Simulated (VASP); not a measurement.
# Ta2Se (scan) (P4/nmm) in VASP: a series of runs, part 2 of 2

VASP 6.6.1. Earlier steps stand in the parts before.

## (3) Single point, r2SCAN

Input file POSCAR:

```
Ta2Se
1.0
    3.3771743855      0.0000000000      0.0000000000
    0.0000000000      3.3771743855      0.0000000000
    0.0000000000      0.0000000000     10.2476803184
Ta Se
4 2
Direct
    0.5000000000      0.0000000000      0.7668296002
    0.0000000000      0.5000000000      0.2331703998
    0.5000000000      0.0000000000      0.0743793676
    0.0000000000      0.5000000000      0.9256206324
    0.5000000000      0.0000000000      0.3518052380
    0.0000000000      0.5000000000      0.6481947620
```

Input file INCAR.step1:

```
SYSTEM = Ta2Se
  ALGO = Normal
  EDIFF = 1E-4
  ENCUT = 520
  GGA = PE
  ISMEAR = 0
  LASPH = .True.
  LCHARG = .False.
  LREAL = .False.
  LWAVE = .True.
  NBANDS = 37
  NELM = 100
  PREC = Accurate
  SIGMA = 0.1
```

Input file INCAR.step2:

```
SYSTEM = Ta2Se
  ALGO = Normal
  EDIFF = 1E-6
  ENCUT = 520
  ISIF = 2
  ISMEAR = 0
  ISTART = 1
  LASPH = .True.
  LCHARG = .False.
  LMIXTAU = .True.
  LREAL = .False.
  LWAVE = .False.
  METAGGA = R2SCAN
  NBANDS = 37
  NELM = 100
  PREC = Accurate
  SIGMA = 0.1
```

Input file KPOINTS:

```
k-points
0
Gamma
  10 10 4
  0 0 0
```

Potentials or basis: VASP PAW PBE potentials, release 64 (Ta_pv, Se).

Run with:

```bash
> cat potpaw_PBE.64/Ta_pv/POTCAR potpaw_PBE.64/Se/POTCAR > POTCAR
> cp INCAR.step1 INCAR
> mpirun -np 1 vasp_std > vasp.out
> cp INCAR.step2 INCAR
> mpirun -np 1 vasp_std > vasp.out
```

OUTCAR:

```text
SYSTEM = Ta2Se
   EDIFF = 1E-6
   ENCUT = 520
   ISIF = 2
   ISMEAR = 0
   ISTART = 1
   LASPH = .True.
   LREAL = .False.
   METAGGA = R2SCAN
   NELM = 100
   PREC = Accurate

 ion  position               nearest neighbor table
   1  0.500  0.000  0.767-   6 2.68   6 2.68   6 2.68   6 2.68   4 2.89   4 2.89   4 2.89   4 2.89
                             3 3.15
   2  0.000  0.500  0.233-   5 2.68   5 2.68   5 2.68   5 2.68   3 2.89   3 2.89   3 2.89   3 2.89
                             4 3.15
   3  0.500  0.000  0.074-   4 2.83   4 2.83   4 2.83   4 2.83   5 2.84   2 2.89   2 2.89   2 2.89
                             2 2.89   1 3.15
   4  0.000  0.500  0.926-   3 2.83   3 2.83   3 2.83   3 2.83   6 2.84   1 2.89   1 2.89   1 2.89
                             1 2.89   2 3.15
   5  0.500  0.000  0.352-   2 2.68   2 2.68   2 2.68   2 2.68   3 2.84
   6  0.000  0.500  0.648-   1 2.68   1 2.68   1 2.68   1 2.68   4 2.84

  LATTYP: Found a simple tetragonal cell.
 ALAT       =     3.3771743855
 C/A-ratio  =     3.0343947776

  Lattice vectors:

 A1 = (   3.3771743855,   0.0000000000,   0.0000000000)
 A2 = (   0.0000000000,   3.3771743855,   0.0000000000)
 A3 = (   0.0000000000,   0.0000000000,  10.2476803184)

Analysis of symmetry for initial positions (statically):
=====================================================================
 Subroutine PRICEL returns:
 Original cell was already a primitive cell.

 Routine SETGRP: Setting up the symmetry group for a
 simple tetragonal supercell.

 Subroutine GETGRP returns: Found 16 space group operations
 (whereof  8 operations were pure point group operations)
 out of a pool of 16 trial point group operations.

The static configuration has the point symmetry D_2d.
 The point group associated with its full space group is D_4h.

Analysis of symmetry for dynamics (positions and initial velocities):
=====================================================================
 Subroutine PRICEL returns:
 Original cell was already a primitive cell.

 Routine SETGRP: Setting up the symmetry group for a
 simple tetragonal supercell.

 Subroutine GETGRP returns: Found 16 space group operations
 (whereof  8 operations were pure point group operations)
 out of a pool of 16 trial point group operations.

The dynamic configuration has the point symmetry D_2d.
 The point group associated with its full space group is D_4h.

 Subroutine INISYM returns: Found 16 space group operations
 (whereof  8 operations are pure point group operations),
 and found     1 'primitive' translations

----------------------------------------------------------------------------------------

                                     Primitive cell

  volume of cell :     116.8779

  direct lattice vectors                    reciprocal lattice vectors
     3.377174386  0.000000000  0.000000000     0.296105527  0.000000000  0.000000000
     0.000000000  3.377174386  0.000000000     0.000000000  0.296105527  0.000000000
     0.000000000  0.000000000 10.247680318     0.000000000  0.000000000  0.097583060

  length of vectors
     3.377174386  3.377174386 10.247680318     0.296105527  0.296105527  0.097583060

  position of ions in fractional coordinates (direct lattice)
     0.500000000  0.000000000  0.766829600
     0.000000000  0.500000000  0.233170400
     0.500000000  0.000000000  0.074379368
[... 37 lines left out ...]
 Found     63 irreducible k-points:

 Following reciprocal coordinates:
            Coordinates               Weight
  0.000000  0.000000  0.000000      1.000000
  0.100000  0.000000  0.000000      4.000000
  0.200000  0.000000  0.000000      4.000000
  0.300000  0.000000  0.000000      4.000000
  0.400000  0.000000  0.000000      4.000000
  0.500000  0.000000  0.000000      2.000000
[... 16 lines left out ...]
  0.100000  0.000000  0.250000      8.000000
  0.200000  0.000000  0.250000      8.000000
 [... further k-points ...]
   k-points           NKPTS =     63   k-points in BZ     NKDIM =     63   number of bands    NBANDS=     37
   number of dos      NEDOS =    301   number of ions     NIONS =      6
   total plane-waves  NPLWV =  62720
   dimension x,y,z NGX =    28 NGY =   28 NGZ =   80
   dimension x,y,z NGXF=    56 NGYF=   56 NGZF=  160
   ions per type =               4   2
   NGX,Y,Z   is equivalent  to a cutoff of  13.78, 13.78, 12.98 a.u.
   NGXF,Y,Z  is equivalent  to a cutoff of  27.57, 27.57, 25.96 a.u.
 SYSTEM =  Ta2Se
   PREC   = accura    normal or accurate (medium, high low for compatibility)
   ISTART =      1    job   : 0-new  1-cont  2-samecut
   ICHARG =      0    charge: 1-file 2-atom 10-const
   ISPIN  =      1    spin polarized calculation?
   LNONCOLLINEAR =      F non collinear calculations
   LSORBIT =      F    spin-orbit coupling
   LASPH  =      T    aspherical Exc in radial PAW
   ENCUT  =  520.0 eV  38.22 Ry    6.18 a.u.   6.28  6.28 19.05*2*pi/ulx,y,z
   NELM   =    100;   NELMIN=  2; NELMDL=  0     # of ELM steps
   EDIFF  = 0.1E-05   stopping-criterion for ELM
   LREAL  =      F    real-space projection
   EDIFFG = 0.1E-04   stopping-criterion for IOM
   NSW    =      0    number of steps for IOM
   IBRION =     -1    ionic relax: 0-MD 1-quasi-New 2-CG
   NFREE  =      0    steps in history (QN), initial steepest desc. (CG)
   ISIF   =      2    stress and relaxation
   ISYM   =      2    0-nonsym 1-usesym 2-fastsym
   POTIM  = 0.5000    time-step for ionic-motion
   TEBEG  =    0.0;   TEEND  =   0.0 temperature during run
   PSTRESS=    0.0 pullay stress
   NELECT =      56.0000    total number of electrons
   NUPDOWN=      -1.0000    fix difference up-down
   EMIN   =  10.00;   EMAX   =-10.00  energy-range for DOS
   EFERMI =   0.00;   METHOD = LEGACY
   ISMEAR =     0;   SIGMA  =   0.10  broadening in eV -4-tet -1-fermi 0-gaus
   EFERMI_NEDOS =   21; number of points for ismear=-14 and -15
   IALGO  =     38    algorithm
   IMIX   =      4    mixing-type and parameters
     AMIX     =   0.40;   BMIX     =  1.00
     AMIX_MAG =   1.60;   BMIX_MAG =  1.00
  volume/ion in A,a.u.               =      19.48       131.46
  Fermi-wavevector in a.u.,A,eV,Ry     =   1.281032  2.420800 22.327747  1.641043
  Thomas-Fermi vector in A             =   2.413425
   LORBIT       =      0    0 simple, 1 ext, 2 COOP (PROOUT), +10 PAW based schemes
   METAGGA = R2SCAN    functional components
   LHFCALC =     F    Hartree Fock is set to
   AEXX    =    0.0000 exact exchange contribution
   IVDW    =     0    specifies the selected vdW correction
   LEPSILON=     F    determine dielectric tensor
   LRPA    =     F    only Hartree local field effects (RPA)
 non-spin polarized calculation
 Gauss-broadening in eV      SIGMA  =   0.10
  energy-cutoff  :      520.00
  volume of cell :      116.88
 maximum number of plane-waves:      3174
 NGX is ok and might be reduce to    28
   NGX = 13   NGY = 13   NGZ = 39

 number of electron      56.0000001 magnetization

 Free energy of the ion-electron system (eV)
  ---------------------------------------------------
  ext. energy  EPLUGINS =         0.00000000
  ---------------------------------------------------
  free energy    TOTEN  =      -226.06688693 eV

  energy without entropy =     -226.04869025  energy(sigma->0) =     -226.05778859

 E-fermi :   5.9520     XC(G=0): -12.3293

 val. band max:        5.9230427442   @ k =   0.3000   0.0000   0.2500
 cond. band min:       5.9553178590   @ k =   0.4000   0.1000   0.0000
 fundamental gap:      0.0322751148
 Fermi energy:         5.9520307356

 k-point     1 :       0.0000    0.0000    0.0000
  band No.  band energies     occupation
      1     -30.3713      2.00000
      2     -30.3713      2.00000
      3     -30.3530      2.00000
      4     -30.3530      2.00000
      5     -30.3088      2.00000
      6     -30.2596      2.00000
[... 949 lines left out ...]
     36       8.7761      0.00000
     37       9.2763      0.00000

 [... further k-points ...]
[... 5 lines left out ...]
  --------------------------------------------------------------------------------------
  -------------------------------------------------------------------------------------
  Total        0.3604963      0.3604963      0.3562698      0.0000000      0.0000000     -0.0000000
  in kB        4.9417280      4.9417280      4.8837912      0.0000000      0.0000000     -0.0000000
  external PRESSURE =       4.9224157 kB  Pullay stress =       0.0000000 kB

 VOLUME and BASIS-vectors are now :
 -----------------------------------------------------------------------------
  energy-cutoff  :      520.00
  volume of cell :      116.88
      direct lattice vectors                 reciprocal lattice vectors
     3.377174386  0.000000000  0.000000000     0.296105527  0.000000000  0.000000000
     0.000000000  3.377174386  0.000000000     0.000000000  0.296105527  0.000000000
     0.000000000  0.000000000 10.247680318     0.000000000  0.000000000  0.097583060

 POSITION                                       TOTAL-FORCE (eV/Angst)
 -----------------------------------------------------------------------------------
      1.68859      0.00000      7.85822         0.000000      0.000000     -0.000927
      0.00000      1.68859      2.38946        -0.000000      0.000000      0.000927
      1.68859      0.00000      0.76222        -0.000000      0.000000      0.000799
      0.00000      1.68859      9.48546        -0.000000     -0.000000     -0.000799
      1.68859      0.00000      3.60519        -0.000000      0.000000      0.047256
      0.00000      1.68859      6.64249        -0.000000      0.000000     -0.047256
 -----------------------------------------------------------------------------------
    total drift:                                0.000000      0.000000      0.000000

  FREE ENERGIE OF THE ION-ELECTRON SYSTEM (eV)
  ---------------------------------------------------
  free  energy   TOTEN  =      -226.0668869340 eV

  energy  without entropy=     -226.0486902532  energy(sigma->0) =     -226.05778859
```

It took 14 min on 1 thread of Intel Xeon 6975P-C, shared host; peak memory 0.4 GiB.

What came out:

```yaml
Free_energy: -226.0669 eV
Pressure: 0.5 GPa
Largest_force: 0.047 eV/Å
Band_gap_on_the_k_mesh: none (metal or under the smearing width)
```

Forces in eV/Å, atoms in the order of the input:
```
Ta   0.000  0.000 -0.001
Ta   0.000  0.000  0.001
Ta   0.000  0.000  0.001
Ta   0.000  0.000 -0.001
Se   0.000  0.000  0.047
Se   0.000  0.000 -0.047
```

Caveat: the PAW data sets were made with another functional, which shifts forces and pressure a little. The run has no spin-orbit coupling, so splittings on Ta are missing.
